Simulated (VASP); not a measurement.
Wanted: the native input for a VASP 6.6.1 run.

| Quantity | Value |
| --- | --- |
| Task | single point |
| Functional | PBEsol |
| Potentials or basis | VASP PAW PBE potentials, release 64 (Cl, Ti_sv, C) |
| Cutoff | 520 eV |
| k mesh | 7 × 7 × 1 |
| Occupations | fermi-dirac, width 0.05 eV |
| Spin | no spin polarisation |
| Hubbard terms | Ti d U = 4 eV |
| Dipole correction | yes |
| Further INCAR settings | ALGO = Normal; EDIFF = 1e-06; NBANDS = 53 |

The structure of Ti2CCl2 lies in POSCAR:

```
Ti2CCl2
1.0
    3.2337955393      0.0000000000      0.0000000000
   -1.6168977697      2.8005490877      0.0000000000
    0.0000000000      0.0000000000     29.8065792579
Cl Ti C
4 4 2
Direct
    0.3333333300      0.6666666600      0.2516222991
    0.6666666700      0.3333333400      0.4378077452
    0.3333333300      0.6666666600      0.5621922548
    0.6666666700      0.3333333400      0.7483777009
    0.6666666700      0.3333333400      0.3082159092
    0.3333333300      0.6666666600      0.3812141350
    0.6666666700      0.3333333400      0.6187858650
    0.3333333300      0.6666666600      0.6917840908
    0.0000000000      0.0000000000      0.3447150221
    0.0000000000      0.0000000000      0.6552849779
```

The input as run:

INCAR

```
PREC = Accurate ; ENCUT = 520
EDIFF = 1E-6 ; ISMEAR = -1
SIGMA = 0.05 ; LREAL = False
LASPH = True ; NELM = 60
ALGO = Normal ; ISIF = 2
LWAVE = False ; LCHARG = False
LMAXMIX = 4 ; LDAU = True
LDAUTYPE = 2 ; LDAUL = -1 2 -1
LDAUU = 0 4 0 ; LDAUJ = 0 0 0
LDAUPRINT = 1 ; LDIPOL = True
IDIPOL = 3 ; DIPOL = 0.5 0.5 0.500
GGA = PS ; NBANDS = 53
```

KPOINTS

```
regular mesh
0
Gamma
  7 7 1
```

Potentials or basis: VASP PAW PBE potentials, release 64 (Cl, Ti_sv, C).

The run is started by

```bash
$ cat potpaw_PBE.64/Cl/POTCAR potpaw_PBE.64/Ti_sv/POTCAR potpaw_PBE.64/C/POTCAR > POTCAR
$ mpirun -np 1 vasp_std > vasp.out
```

Results of the run:

- Largest force: 0.404 eV/Å
- Band gap on the k mesh: none (metal or under the smearing width)

Caveat: the PAW data sets were made with another functional, which shifts forces and pressure a little; U without spin polarisation on a metal has little footing.

Run time: 2.6 min on 1 thread of Intel(R) Xeon(R) Platinum 8375C CPU @ 2.90GHz (Ice Lake), with other jobs on the host, peak memory 0.4 GiB.
